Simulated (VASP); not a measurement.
Input of a VASP 6.6.1 run:

INCAR

```
SYSTEM = K2WF6
ALGO = Fast
EDIFF = 1E-6
ENCUT = 520
GGA = PE
ISIF = 2
ISMEAR = -1
LASPH = .True.
LCHARG = .False.
LREAL = .False.
LWAVE = .False.
NBANDS = 47
NELM = 100
PREC = Accurate
SIGMA = 0.1
```

KPOINTS

```
k-points
0
Gamma
  3 3 3
  0 0 0
```

POSCAR

```
K2WF6
1.0
    0.0000000000      4.4994820000      4.4994820000
    4.4994820000      0.0000000000      4.4994820000
    4.4994820000      4.4994820000      0.0000000000
W K F
1 2 6
Direct
    0.0101120529      0.0171166370     -0.0006280723
    0.2184898173      0.2154563570      0.2742853511
    0.6053382367      0.5707851482      0.6232900809
    0.8362964892      0.1615517075      0.2810487963
    0.3482189728      0.8785153491      0.0348277868
    0.1629075302      0.8749777197      0.7165034775
    0.6671677984      0.1435804166      0.9685818279
    0.0609423485      0.3433999736      0.7346952383
    0.9623903374      0.6812421963      0.2357915867
```

Potentials or basis: VASP PAW PBE potentials, release 64 (W_sv, K_sv, F).

Command:

```console
$ cat potpaw_PBE.64/W_sv/POTCAR potpaw_PBE.64/K_sv/POTCAR potpaw_PBE.64/F/POTCAR > POTCAR
$ mpirun -np 1 vasp_std > vasp.out
```

Predict the largest force.

0.224 eV/Å.

What does it give for the pressure?

3.0 GPa.

Stress tensor (GPa, compression positive):
```
 2.01 -1.14 -1.06
-1.14  3.30 -0.93
-1.06 -0.93  3.62
```

Cost: the PBE single point behind this (9 atoms in its input) took 6.5 min on one MPI rank of AMD EPYC 7R13 (Zen 3). The host was shared with other jobs, which can slow a run.
